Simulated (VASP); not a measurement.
# TaRh3 (Pm-3m) in VASP: notebook

The runs below take TaRh3 through relaxation of cell and atoms, relaxation of the atoms, with r2SCAN.

All numbers are computed with VASP 6.6.1; they aren't measurements. Logs are shortened: lines on timing, memory, paths and dates and some standing lists are left out, and cuts for length are marked.

## (1) The cell of the first run

It takes space group Pm-3m (No. 221, cubic). Conventional cell: a = 3.860 Å, b = 3.860 Å, c = 3.860 Å, α = 90.00°, β = 90.00°, γ = 90.00°. Ta (site symmetry m-3m) has 12 Rh at 2.73 Å within 3.6 Å. Rh (site symmetry 4/mmm) has 4 Ta at 2.73 Å and 8 Rh at 2.73 Å within 3.6 Å.

## (2) Relaxation of cell and atoms, r2SCAN

Contents of POSCAR:

```
TaRh3
1.0
    3.8600000000      0.0000000000      0.0000000000
    0.0000000000      3.8600000000      0.0000000000
    0.0000000000      0.0000000000      3.8600000000
Ta Rh
1 3
Direct
    0.0000000000      0.0000000000      0.0000000000
    0.0000000000      0.5000000000      0.5000000000
    0.5000000000      0.0000000000      0.5000000000
    0.5000000000      0.5000000000      0.0000000000
```

Contents of INCAR.step1:

```
PREC     = Accurate       # precision mode
ENCUT    = 600            # plane-wave cutoff, eV
ISMEAR   = -1             # smearing method
SIGMA    = 0.1            # smearing width, eV
LREAL    = False          # projectors in reciprocal space
LASPH    = True           # aspherical terms in the spheres
NELM     = 100            # most SCF steps
GGA      = PE             # functional
ALGO     = Normal         # electronic algorithm
EDIFF    = 1E-4           # SCF threshold, eV
LWAVE    = True           # write WAVECAR
LCHARG   = False          # write CHGCAR
```

Contents of INCAR.step2:

```
PREC     = Accurate       # precision mode
ENCUT    = 600            # plane-wave cutoff, eV
EDIFF    = 1E-6           # SCF threshold, eV
ISMEAR   = -1             # smearing method
SIGMA    = 0.1            # smearing width, eV
LREAL    = False          # projectors in reciprocal space
LASPH    = True           # aspherical terms in the spheres
NELM     = 100            # most SCF steps
ALGO     = Normal         # electronic algorithm
ISIF     = 3              # what is computed and relaxed
LWAVE    = False          # write WAVECAR
LCHARG   = False          # write CHGCAR
METAGGA  = R2SCAN         # meta-GGA
LMIXTAU  = True         
IBRION   = 2              # ionic algorithm
NSW      = 80             # ionic steps
EDIFFG   = -0.01          # ionic threshold
ISTART   = 1
```

Contents of KPOINTS:

```
Automatic mesh
0
Gamma
  8 8 8
```

Potentials or basis: VASP PAW PBE potentials, release 64 (Ta_pv, Rh_pv).

Command:

```bash
> cat potpaw_PBE.64/Ta_pv/POTCAR potpaw_PBE.64/Rh_pv/POTCAR > POTCAR
> cp INCAR.step1 INCAR
> mpirun -np 1 vasp_std > vasp.out
> cp INCAR.step2 INCAR
> mpirun -np 1 vasp_std > vasp.out
```

OUTCAR:

```text
PREC = Accurate
   ENCUT = 600
   EDIFF = 1E-6
   ISMEAR = -1
   LREAL = False
   LASPH = True
   NELM = 100
   ISIF = 3
   METAGGA = R2SCAN
   IBRION = 2
   NSW = 80
   EDIFFG = -0.01
   ISTART = 1

 ion  position               nearest neighbor table
   1  0.000  0.000  0.000-   2 2.73   3 2.73   4 2.73   2 2.73   3 2.73   2 2.73   4 2.73   2 2.73
                             3 2.73   4 2.73   3 2.73   4 2.73
   2  0.000  0.500  0.500-   1 2.73   3 2.73   4 2.73   1 2.73   4 2.73   1 2.73   3 2.73   1 2.73
                             3 2.73   4 2.73   4 2.73   3 2.73
   3  0.500  0.000  0.500-   1 2.73   2 2.73   4 2.73   1 2.73   4 2.73   2 2.73   4 2.73   4 2.73
                             1 2.73   2 2.73   1 2.73   2 2.73
   4  0.500  0.500  0.000-   1 2.73   2 2.73   3 2.73   2 2.73   3 2.73   1 2.73   3 2.73   3 2.73
                             1 2.73   2 2.73   2 2.73   1 2.73

  LATTYP: Found a simple cubic cell.
 ALAT       =     3.8600000000

  Lattice vectors:

 A1 = (   3.8600000000,   0.0000000000,   0.0000000000)
 A2 = (   0.0000000000,   3.8600000000,   0.0000000000)
 A3 = (   0.0000000000,   0.0000000000,   3.8600000000)

Analysis of symmetry for initial positions (statically):
=====================================================================
 Subroutine PRICEL returns:
 Original cell was already a primitive cell.

 Routine SETGRP: Setting up the symmetry group for a
 simple cubic supercell.

 Subroutine GETGRP returns: Found 48 space group operations
 (whereof 48 operations were pure point group operations)
 out of a pool of 48 trial point group operations.

The static configuration has the point symmetry O_h .

Analysis of symmetry for dynamics (positions and initial velocities):
=====================================================================
 Subroutine PRICEL returns:
 Original cell was already a primitive cell.

 Routine SETGRP: Setting up the symmetry group for a
 simple cubic supercell.

 Subroutine GETGRP returns: Found 48 space group operations
 (whereof 48 operations were pure point group operations)
 out of a pool of 48 trial point group operations.

The dynamic configuration has the point symmetry O_h .

 Subroutine INISYM returns: Found 48 space group operations
 (whereof 48 operations are pure point group operations),
 and found     1 'primitive' translations

----------------------------------------------------------------------------------------

                                     Primitive cell

  volume of cell :      57.5125

  direct lattice vectors                    reciprocal lattice vectors
     3.860000000  0.000000000  0.000000000     0.259067358  0.000000000  0.000000000
     0.000000000  3.860000000  0.000000000     0.000000000  0.259067358  0.000000000
     0.000000000  0.000000000  3.860000000     0.000000000  0.000000000  0.259067358

[... 98 lines left out ...]
   NELECT =      56.0000    total number of electrons
   NUPDOWN=      -1.0000    fix difference up-down
   EMIN   =  10.00;   EMAX   =-10.00  energy-range for DOS
   EFERMI =   0.00;   METHOD = LEGACY
   ISMEAR =    -1;   SIGMA  =   0.10  broadening in eV -4-tet -1-fermi 0-gaus
   EFERMI_NEDOS =   21; number of points for ismear=-14 and -15
   IALGO  =     38    algorithm
   IMIX   =      4    mixing-type and parameters
     AMIX     =   0.40;   BMIX     =  1.00
     AMIX_MAG =   1.60;   BMIX_MAG =  1.00
  volume/ion in A,a.u.               =      14.38        97.03
  Fermi-wavevector in a.u.,A,eV,Ry     =   1.622620  3.066307 35.822728  2.632896
  Thomas-Fermi vector in A             =   2.716204
   LORBIT       =      0    0 simple, 1 ext, 2 COOP (PROOUT), +10 PAW based schemes
   METAGGA = R2SCAN    functional components
   LHFCALC =     F    Hartree Fock is set to
   AEXX    =    0.0000 exact exchange contribution
   IVDW    =     0    specifies the selected vdW correction
   LEPSILON=     F    determine dielectric tensor
   LRPA    =     F    only Hartree local field effects (RPA)
 conjugate gradient relaxation of ions
 non-spin polarized calculation
  energy-cutoff  :      600.00
  volume of cell :       57.51
 maximum number of plane-waves:      1936
 NGX is ok and might be reduce to    32
   NGX = 15   NGY = 15   NGZ = 15

--------------------------------------- Ionic step        1  -------------------------------------------

 number of electron      56.0000015 magnetization

 Free energy of the ion-electron system (eV)
  ---------------------------------------------------
  ext. energy  EPLUGINS =         0.00000000
  ---------------------------------------------------
  free energy    TOTEN  =      -123.58493219 eV

  energy without entropy =     -123.51696920  energy(sigma->0) =     -123.55095069

------------------------ aborting loop because EDIFF is reached ----------------------------------------

  FORCE on cell =-STRESS in cart. coord.  units (eV):
  Direction    XX          YY          ZZ          XY          YZ          ZX
  --------------------------------------------------------------------------------------
  -------------------------------------------------------------------------------------
  Total        0.7912136      0.7912136      0.7912136     -0.0000000     -0.0000000      0.0000000
  in kB       22.0415653     22.0415653     22.0415653     -0.0000000     -0.0000000      0.0000000
  external PRESSURE =      22.0415653 kB  Pullay stress =       0.0000000 kB
[... 25 lines left out ...]
--------------------------------------- Ionic step        2  -------------------------------------------

 number of electron      56.0000019 magnetization

 E-fermi :   9.9276     XC(G=0): -14.8176

 val. band max:        9.9242361096   @ k =   0.1250   0.1250   0.0000
 cond. band min:       9.9456448797   @ k =   0.5000   0.5000   0.3750
 fundamental gap:      0.0214087701
 Fermi energy:         9.9275703586

 k-point     1 :       0.0000    0.0000    0.0000
  band No.  band energies     occupation
      1     -38.1578      2.00000
      2     -38.1578      2.00000
      3     -38.1578      2.00000
      4     -37.9315      2.00000
      5     -37.9315      2.00000
      6     -37.9315      2.00000
[... 892 lines left out ...]
--------------------------------------- Ionic step        3  -------------------------------------------

 number of electron      56.0000015 magnetization

 Free energy of the ion-electron system (eV)
  ---------------------------------------------------
  ext. energy  EPLUGINS =         0.00000000
  ---------------------------------------------------
  free energy    TOTEN  =      -123.58789279 eV

  energy without entropy =     -123.51898177  energy(sigma->0) =     -123.55343728

 E-fermi :  10.2496     XC(G=0): -14.9627

 val. band max:       10.2478242817   @ k =   0.1250   0.1250   0.0000
 cond. band min:      10.2769913903   @ k =   0.5000   0.5000   0.3750
 fundamental gap:      0.0291671086
 Fermi energy:        10.2495883574

 k-point     1 :       0.0000    0.0000    0.0000
  band No.  band energies     occupation
      1     -37.9062      2.00000
      2     -37.9062      2.00000
      3     -37.9062      2.00000
      4     -37.6610      2.00000
      5     -37.6610      2.00000
      6     -37.6610      2.00000
[... 886 lines left out ...]
  FREE ENERGIE OF THE ION-ELECTRON SYSTEM (eV)
  ---------------------------------------------------
  free  energy   TOTEN  =      -123.5878927883 eV

  energy  without entropy=     -123.5189817699  energy(sigma->0) =     -123.55343728

 reached required accuracy - stopping structural energy minimisation
```

OUTCAR.step1:

```text
PREC = Accurate
   ENCUT = 600
   ISMEAR = -1
   LREAL = False
   LASPH = True
   NELM = 100
[... 1095 lines left out ...]
      0.00000      1.93000      1.93000         0.000000      0.000000      0.000000
      1.93000      0.00000      1.93000         0.000000      0.000000      0.000000
      1.93000      1.93000      0.00000         0.000000      0.000000      0.000000
 -----------------------------------------------------------------------------------
    total drift:                                0.000000     -0.000000     -0.000000

  FREE ENERGIE OF THE ION-ELECTRON SYSTEM (eV)
  ---------------------------------------------------
  free  energy   TOTEN  =       -36.0120110846 eV

  energy  without entropy=      -35.9377710355  energy(sigma->0) =      -35.97489106
```

OSZICAR.step1:

```text
N       E                     dE             d eps       ncg     rms          rms(c)
DAV:   1     0.724253623377E+03    0.72425E+03   -0.37218E+04  2310   0.214E+03
DAV:   2    -0.120711404806E+02   -0.73632E+03   -0.72629E+03  2508   0.624E+02
DAV:   3    -0.376300896659E+02   -0.25559E+02   -0.25057E+02  2596   0.117E+02
DAV:   4    -0.381410906764E+02   -0.51100E+00   -0.50774E+00  2685   0.152E+01
DAV:   5    -0.381489204454E+02   -0.78298E-02   -0.78213E-02  2684   0.186E+00    0.222E+01
DAV:   6    -0.363135102439E+02    0.18354E+01   -0.47929E+00  2514   0.166E+01    0.868E+00
DAV:   7    -0.361325613043E+02    0.18095E+00   -0.20327E+00  2674   0.604E+00    0.326E+00
DAV:   8    -0.360187566060E+02    0.11380E+00   -0.60876E-01  2861   0.435E+00    0.128E+00
DAV:   9    -0.360119566112E+02    0.68000E-02   -0.20752E-02  2543   0.115E+00    0.125E-01
DAV:  10    -0.360120110846E+02   -0.54473E-04   -0.42101E-04  2310   0.140E-01
   1 F= -.36012011E+02 E0= -.35974891E+02  d E =-.742400E-01
```

Run time: 3.6 min. Hardware: 1 thread of Intel Xeon 6975P-C (Granite Rapids), shared host; peak memory 0.24 GiB.

What came out:

```yaml
Free_energy: -123.5879 eV
Relaxed_volume: 14.49 Å³/atom
Relaxed_cell: a = 3.870 Å, b = 3.870 Å, c = 3.870 Å, α = 90.00°, β = 90.00°, γ = 90.00°
Space_group_after_relaxing_to_0.1_Å: Pm-3m (No. 221)
Energy_gained_by_relaxing: 0.7 meV/atom
Ionic_steps: 3
Pressure_after_relaxing: 0.0 GPa
Band_gap_on_the_k_mesh: zero (bands 28 and 29 overlap by 2.01 eV)
```

The path:
```csv
step,energy change (eV),largest force (eV/Å),pressure (GPa),volume (Å³)
1,0.0000,0.0000,2.20,57.51
2,0.0192,0.0000,-5.67,59.17
3,-0.0030,0.0000,-0.01,57.95
```

Final structure:
```
Ta Rh
1.0
     3.86981    0.00000    0.00000
     0.00000    3.86981    0.00000
     0.00000    0.00000    3.86981
Ta Rh
1 3
Direct
  0.00000 0.00000 0.00000
  0.00000 0.50000 0.50000
  0.50000 0.00000 0.50000
  0.50000 0.50000 0.00000
```

Caveat: the PAW data sets were made with another functional, which shifts forces and pressure a little; spin-orbit coupling is left out, which moves the levels of the heavy elements.

(Part 1 of 2 ends here.)
